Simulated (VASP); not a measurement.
# Ca3Zn8As8 (a cell with a defect) in VASP: a series of runs, part 2 of 2

VASP 6.6.1. Earlier steps stand in the parts before.

## Step 4: Single point, PBE

INCAR

```
ALGO = Fast
EDIFF = 1E-6
ENCUT = 520
GGA = PE
ISIF = 2
ISMEAR = 0
LASPH = True
LCHARG = False
LREAL = Auto
LWAVE = False
NBANDS = 98
NELM = 60
PREC = Accurate
SIGMA = 0.1
```

KPOINTS

```
k-points
0
Gamma
  2 2 2
```

POSCAR

```
Ca3Zn8As8
1.0
    8.3207255800      0.0000009100      0.0000000000
   -4.1603620000      7.2059601800      0.0000000000
    0.0000000000      0.0000000000      7.0072410000
As Ca Zn
8 3 8
Direct
    0.1620176130      0.3258836843      0.2629221687
    0.3477152209      0.1889155157      0.7576833735
    0.1525616361      0.8150337657      0.2436381166
    0.3356053757      0.6730176928      0.7366850947
    0.6461656607      0.2836734260      0.2927730044
    0.8369983524      0.1838918347      0.7558883732
    0.6582526211      0.8098553496      0.2417473582
    0.8619278829      0.7151510815      0.7070371920
    0.0074652993      0.0173789460     -0.0009357463
    0.4895945258     -0.0183511208      0.0004953447
    0.6553637937      0.4990080869     -0.0004199941
    0.1668880360      0.3413550431      0.6301201857
    0.3065620604      0.1455257446      0.3776242318
    0.1935622546      0.8573394342      0.6191787895
    0.3249661563      0.6575094208      0.3694274251
    0.6792253538      0.3527394432      0.6309757292
    0.8356745943      0.1414924887      0.3804279031
    0.6605391474      0.8533444878      0.6220040099
    0.8259767070      0.6461330804      0.3688471682
```

Run with:

```
> cat potpaw_PBE.64/As/POTCAR potpaw_PBE.64/Ca_sv/POTCAR potpaw_PBE.64/Zn/POTCAR > POTCAR
> mpirun -np 1 vasp_std > vasp.out
```

Wall time 11 min (1 thread of Intel Xeon 6975P-C (Granite Rapids), shared host); peak memory 0.6 GiB.

It converged, with:

```
Free energy            : -59.7063 eV
Pressure               : 1.7 GPa
Largest force          : 1.261 eV/Å
Band gap on the k mesh : none (metal or under the smearing width)
```

Forces on the atoms (eV/Å):
```
As   0.057  0.011 -0.052
As   0.046 -0.013 -0.016
As   0.070  0.065  0.037
As   0.054 -0.012  0.052
As   0.134  0.141 -0.093
As   0.070 -0.069 -0.030
As   0.046  0.014  0.015
As   0.134 -0.138  0.092
Ca   0.055 -0.028 -0.004
Ca   0.057  0.022  0.006
Ca  -1.261  0.011  0.016
Zn   0.018 -0.005  0.002
Zn   0.112  0.049 -0.027
Zn   0.025 -0.003 -0.007
Zn   0.019  0.009 -0.001
Zn   0.119 -0.005  0.038
Zn   0.023 -0.001  0.005
Zn   0.110 -0.051  0.024
Zn   0.114  0.002 -0.056
```

Stress tensor (GPa, compression positive):
```
 0.25  0.00  0.00
 0.00  0.60 -1.23
 0.00 -1.23  4.39
```

Levels at points of the mesh, in eV from the Fermi level:
```
           k point  band 82  band 83  band 84  band 85  band 86  band 87
(0.00, 0.00, 0.00)     0.38     0.61     0.66     1.25     1.48     1.48
(0.50, 0.00, 0.00)    -0.25    -0.10     0.00     2.12     2.20     2.59
(0.00, 0.50, 0.00)    -0.24     0.13     0.27     1.90     2.30     2.55
(0.50, 0.50, 0.00)    -0.25    -0.10     0.00     2.12     2.20     2.60
(0.00, 0.00, 0.50)    -0.17     0.08     0.17     1.10     1.84     1.96
(0.50, 0.00, 0.50)    -0.58    -0.34    -0.15     1.84     2.27     2.37
(0.00, 0.50, 0.50)    -0.60    -0.25    -0.13     1.96     2.06     2.21
(0.50, 0.50, 0.50)    -0.58    -0.34    -0.15     1.83     2.27     2.37
```

Caveat: the k mesh is coarse (spacing up to 0.45 Å⁻¹), so the values aren't converged.

## Step 5: Single point, PBE

INCAR

```
PREC = Accurate
ENCUT = 520
EDIFF = 1E-7
ISMEAR = 0
SIGMA = 0.1
LREAL = Auto
LASPH = T
NELM = 100
ALGO = Fast
ISIF = 2
LWAVE = F
LCHARG = F
GGA = PE
NBANDS = 98
```

KPOINTS

```
Automatic mesh
0
Gamma
  2 2 2
```

POSCAR

```
Ca3Zn8As8
1.0
    8.3207255800      0.0000009100      0.0000000000
   -4.1603620000      7.2059601800      0.0000000000
    0.0000000000      0.0000000000      7.0072410000
As Ca Zn
8 3 8
Direct
    0.1618325431      0.3252361648      0.2643860829
    0.3496973318      0.1898235138      0.7598165954
    0.1482118518      0.8091664011      0.2396530960
    0.3360950741      0.6737526399      0.7351167171
    0.6355535583      0.2726829420      0.2990092677
    0.8385603588      0.1898249786      0.7598157392
    0.6593871043      0.8091659202      0.2396525252
    0.8623196618      0.7261998519      0.7005878633
    0.0093073048      0.0201837074     -0.0005397274
    0.4886492271     -0.0211365926      0.0000131293
    0.7488202256      0.4992043015     -0.0003881699
    0.1701000944      0.3417688668      0.6308227446
    0.3014896018      0.1412009920      0.3794066738
    0.1963907152      0.8577643599      0.6201365131
    0.3278209583      0.6572053666      0.3686498010
    0.6760044201      0.3535745856      0.6277132469
    0.8381385296      0.1412049487      0.3794039623
    0.6598104879      0.8577643014      0.6201352287
    0.8218761129      0.6453213917      0.3718835987
```

Potentials or basis: VASP PAW PBE potentials, release 64 (As, Ca_sv, Zn).

Run with:

```
> cat potpaw_PBE.64/As/POTCAR potpaw_PBE.64/Ca_sv/POTCAR potpaw_PBE.64/Zn/POTCAR > POTCAR
> mpirun -np 1 vasp_std > vasp.out
```

OUTCAR:

```text
PREC = Accurate
   ENCUT = 520
   EDIFF = 1E-7
   ISMEAR = 0
   LREAL = Auto
   LASPH = T
   NELM = 100
   ISIF = 2
   GGA = PE

 ion  position               nearest neighbor table
   1  0.162  0.325  0.264-  13 2.47  17 2.47  15 2.50  12 2.57   9 2.88
   2  0.350  0.190  0.760-  16 2.53  12 2.56  14 2.59  13 2.70   9 2.97  10 3.05
   3  0.148  0.809  0.240-  19 2.53  15 2.56  13 2.59  14 2.70  10 2.97   9 3.05
   4  0.336  0.674  0.735-  18 2.47  14 2.47  12 2.50  15 2.57  10 2.88
   5  0.636  0.273  0.299-  16 2.38  17 2.49  13 2.49  11 2.66  19 2.73  10 2.98
   6  0.839  0.190  0.760-  16 2.53  12 2.56  18 2.59  17 2.70   9 2.97  10 3.05
   7  0.659  0.809  0.240-  19 2.53  15 2.56  17 2.59  18 2.70  10 2.97   9 3.05
   8  0.862  0.726  0.701-  19 2.38  14 2.49  18 2.49  11 2.66  16 2.73   9 2.98
   9  0.009  0.020  0.999-   1 2.88   6 2.97   2 2.97   8 2.98   7 3.05   3 3.05
  10  0.489  0.979  0.000-   4 2.88   7 2.97   3 2.97   5 2.98   2 3.05   6 3.05
  11  0.749  0.499  1.000-   5 2.66   8 2.66  16 2.81  19 2.81
  12  0.170  0.342  0.631-   4 2.50   6 2.56   2 2.56   1 2.57  15 2.92  13 2.98  17 2.98
  13  0.301  0.141  0.379-   1 2.47   5 2.49   3 2.59  14 2.67   2 2.70  12 2.98
  14  0.196  0.858  0.620-   4 2.47   8 2.49   2 2.59  13 2.67   3 2.70  15 2.99
[... 221 lines left out ...]
      3     -37.8592      2.00000
      4     -19.2671      2.00000
      5     -19.2422      2.00000
      6     -19.2068      2.00000
[... 577 lines left out ...]
     94       6.0906      0.00000
     95       6.3642      0.00000
 [bands above 95 left out]

------------------------ aborting loop because EDIFF is reached ----------------------------------------

  FORCE on cell =-STRESS in cart. coord.  units (eV):
  Direction    XX          YY          ZZ          XY          YZ          ZX
  --------------------------------------------------------------------------------------
  -------------------------------------------------------------------------------------
  Total        0.7454609      2.1874065     14.9410427      0.0000003     -4.7678380     -0.0000005
  in kB        2.8427280      8.3414189     56.9759206      0.0000012    -18.1815930     -0.0000020
  external PRESSURE =      22.7200225 kB  Pullay stress =       0.0000000 kB

 VOLUME and BASIS-vectors are now :
 -----------------------------------------------------------------------------
  energy-cutoff  :      520.00
  volume of cell :      420.15
      direct lattice vectors                 reciprocal lattice vectors
     8.320725580  0.000000910  0.000000000     0.120181819  0.069386988  0.000000000
    -4.160362000  7.205960180  0.000000000    -0.000000015  0.138774003  0.000000000
     0.000000000  0.000000000  7.007241000     0.000000000  0.000000000  0.142709520

 POSITION                                       TOTAL-FORCE (eV/Angst)
 -----------------------------------------------------------------------------------
     -0.00654      2.34364      1.85262        -0.000000     -0.000954     -0.035812
      2.12000      1.36786      5.32422         0.009710     -0.001513      0.008994
     -2.13320      5.83082      1.67931        -0.009203      0.000029     -0.006092
     -0.00650      4.85504      5.15114         0.000000      0.000240      0.035553
      4.15381      1.96494      2.09523         0.000000      0.016939     -0.029567
      6.18769      1.36787      5.32421        -0.009710     -0.001513      0.008994
[... 11 lines left out ...]
      1.92149      6.18102      4.34544         0.000747      0.007254      0.009469
      4.15384      4.65016      2.60588        -0.000000     -0.016233     -0.021367
 -----------------------------------------------------------------------------------
    total drift:                               -0.053900      0.002885      0.001171

  FREE ENERGIE OF THE ION-ELECTRON SYSTEM (eV)
  ---------------------------------------------------
  free  energy   TOTEN  =       -59.0619327446 eV

  energy  without entropy=      -59.0185520295  energy(sigma->0) =      -59.04024239
```

OSZICAR:

```text
N       E                     dE             d eps       ncg     rms          rms(c)
DAV:   1     0.150571643058E+04    0.15057E+04   -0.73540E+04  1176   0.190E+03
DAV:   2     0.141409681965E+03   -0.13643E+04   -0.13295E+04  1176   0.488E+02
DAV:   3    -0.485562920819E+02   -0.18997E+03   -0.18411E+03  1382   0.169E+02
[... 20 lines left out ...]
RMM:  24    -0.590619321178E+02   -0.97240E-07   -0.21131E-06  1512   0.462E-03    0.222E-03
RMM:  25    -0.590619323055E+02   -0.18776E-06   -0.21837E-06  1600   0.452E-03    0.222E-03
RMM:  26    -0.590619324426E+02   -0.13713E-06   -0.85872E-07  1362   0.404E-03    0.170E-03
RMM:  27    -0.590619325754E+02   -0.13276E-06   -0.12561E-06  1512   0.420E-03    0.139E-03
RMM:  28    -0.590619327520E+02   -0.17659E-06   -0.11444E-06  1454   0.410E-03    0.101E-03
RMM:  29    -0.590619327446E+02    0.73414E-08   -0.45774E-07  1350   0.382E-03
   1 F= -.59061933E+02 E0= -.59040242E+02  d E =-.433807E-01
```

stdout:

```text
[... 19 lines left out ...]
```

It took 8.7 min on 1 thread of Intel Xeon 6975P-C (Granite Rapids), shared host; peak memory 0.56 GiB.

What came out:

| Item | Value |
| --- | --- |
| Free energy | -59.0619 eV |
| Pressure | 2.3 GPa |
| Largest force | 0.036 eV/Å |
| Band gap on the k mesh | none (metal or under the smearing width) |

Forces on the atoms (eV/Å):
```
As   0.000 -0.001 -0.036
As   0.010 -0.002  0.009
As  -0.009  0.000 -0.006
As   0.000  0.000  0.036
As   0.000  0.017 -0.030
As  -0.010 -0.002  0.009
As   0.009  0.000 -0.006
As   0.000 -0.013  0.032
Ca   0.000  0.010  0.003
Ca   0.000 -0.014 -0.002
Ca   0.000  0.006  0.010
Zn   0.000 -0.005  0.012
Zn   0.001 -0.009 -0.011
Zn  -0.001  0.007  0.009
Zn   0.000  0.006 -0.013
Zn   0.000  0.015  0.008
Zn  -0.001 -0.009 -0.011
Zn   0.001  0.007  0.009
Zn   0.000 -0.016 -0.021
```

Stress tensor (GPa, compression positive):
```
 0.28  0.00  0.00
 0.00  0.83 -1.82
 0.00 -1.82  5.70
```

Caveat: the k mesh is coarse (spacing up to 0.45 Å⁻¹), so the values aren't converged.

## Step 6: Single point, PBE

INCAR

```
SYSTEM = Ca3Zn8As8
ALGO     = Normal         ! electronic algorithm
EDIFF    = 1E-6           ! SCF threshold, eV
ENCUT    = 520            ! plane-wave cutoff, eV
GGA      = PE             ! functional
ISIF     = 2              ! what is computed and relaxed
ISMEAR   = 0              ! smearing method
LASPH    = .TRUE.         ! aspherical terms in the spheres
LCHARG   = .TRUE.         ! write CHGCAR
LELF     = .TRUE.         ! ELF
LREAL    = Auto         
LVHAR    = .TRUE.       
LWAVE    = .FALSE.        ! write WAVECAR
NBANDS   = 98             ! bands
NELM     = 100            ! most SCF steps
PREC     = Accurate       ! precision mode
SIGMA    = 0.1            ! smearing width, eV
```

KPOINTS

```
k-points
0
G
  2 2 2
  0 0 0
```

POSCAR

```
Ca3Zn8As8
1.0
    8.3207255800      0.0000009100      0.0000000000
   -4.1603620000      7.2059601800      0.0000000000
    0.0000000000      0.0000000000      7.0072410000
As Ca Zn
8 3 8
Direct
    0.1623462623      0.3259915117      0.2628282658
    0.3453699592      0.1839875121      0.7558037464
    0.1501043776      0.8099776737      0.2416700096
    0.3358972318      0.6731153896      0.7365980419
    0.6359803596      0.2837782017      0.2926696827
    0.8396861217      0.1890286932      0.7576023145
    0.6609537109      0.8151390310      0.2435533472
    0.8517083805      0.7152422573      0.7069361536
    0.0083918900      0.0174738674     -0.0010233700
    0.4905375814     -0.0182561995      0.0004032971
    0.8421728045      0.4991697350     -0.0004640914
    0.1729534343      0.3414609269      0.6300295651
    0.3043006453      0.1416009383      0.3803465587
    0.1912967975      0.8534466847      0.6219135320
    0.3310332607      0.6576165536      0.3693423703
    0.6719849604      0.3528321452      0.6308731211
    0.8374403037      0.1456368356      0.3775304717
    0.6622653182      0.8574422066      0.6190878835
    0.8186444566      0.6462350802      0.3687301464
```

Potentials or basis: VASP PAW PBE potentials, release 64 (As, Ca_sv, Zn).

Run with:

```
> cat potpaw_PBE.64/As/POTCAR potpaw_PBE.64/Ca_sv/POTCAR potpaw_PBE.64/Zn/POTCAR > POTCAR
> mpirun -np 1 vasp_std > vasp.out
```

It took 7.7 min on 1 thread of Intel Xeon Platinum 8488C (Sapphire Rapids), shared host; peak memory 0.6 GiB.

The run converged. Its results:

```yaml
Free_energy: -59.7065 eV
Pressure: 1.8 GPa
Largest_force: 1.266 eV/Å
Band_gap_on_the_k_mesh: none (metal or under the smearing width)
```

Forces in eV/Å, atoms in the order of the input:
```
As  -0.054  0.012 -0.051
As  -0.074 -0.067 -0.028
As  -0.045  0.012  0.016
As  -0.056 -0.013  0.052
As  -0.136  0.143 -0.088
As  -0.045 -0.016 -0.015
As  -0.071  0.064  0.033
As  -0.134 -0.141  0.088
Ca  -0.055 -0.029 -0.004
Ca  -0.057  0.024  0.006
Ca   1.266  0.010  0.013
Zn  -0.019 -0.004  0.001
Zn  -0.023  0.000  0.004
Zn  -0.109 -0.050  0.023
Zn  -0.020  0.009 -0.001
Zn  -0.119 -0.004  0.039
Zn  -0.110  0.050 -0.027
Zn  -0.025 -0.002 -0.007
Zn  -0.114  0.003 -0.054
```

Stress tensor (GPa, compression positive):
```
 0.29  0.00  0.00
 0.00  0.64 -1.23
 0.00 -1.23  4.43
```

Levels at points of the mesh, in eV from the Fermi level:
```
           k point  band 80  band 81  band 82  band 83  band 84  band 85  band 86  band 87  band 88  band 89
(0.00, 0.00, 0.00)    -0.29    -0.26     0.38     0.61     0.66     1.25     1.48     1.48     1.61     1.99
(0.50, 0.00, 0.00)    -0.79    -0.34    -0.25    -0.10     0.00     2.12     2.20     2.60     2.80     2.98
(0.00, 0.50, 0.00)    -0.94    -0.27    -0.24     0.13     0.27     1.90     2.30     2.55     2.76     3.13
(0.50, 0.50, 0.00)    -0.78    -0.34    -0.25    -0.10     0.00     2.12     2.20     2.59     2.80     2.98
(0.00, 0.00, 0.50)    -0.41    -0.20    -0.17     0.08     0.17     1.10     1.84     1.96     2.14     2.21
(0.50, 0.00, 0.50)    -0.90    -0.59    -0.58    -0.34    -0.15     1.83     2.27     2.37     2.57     2.79
(0.00, 0.50, 0.50)    -0.90    -0.76    -0.60    -0.25    -0.13     1.96     2.06     2.21     2.39     2.69
(0.50, 0.50, 0.50)    -0.90    -0.59    -0.58    -0.34    -0.15     1.84     2.27     2.37     2.57     2.79
```

Caveat: the k mesh is coarse (spacing up to 0.45 Å⁻¹), so the values aren't converged.
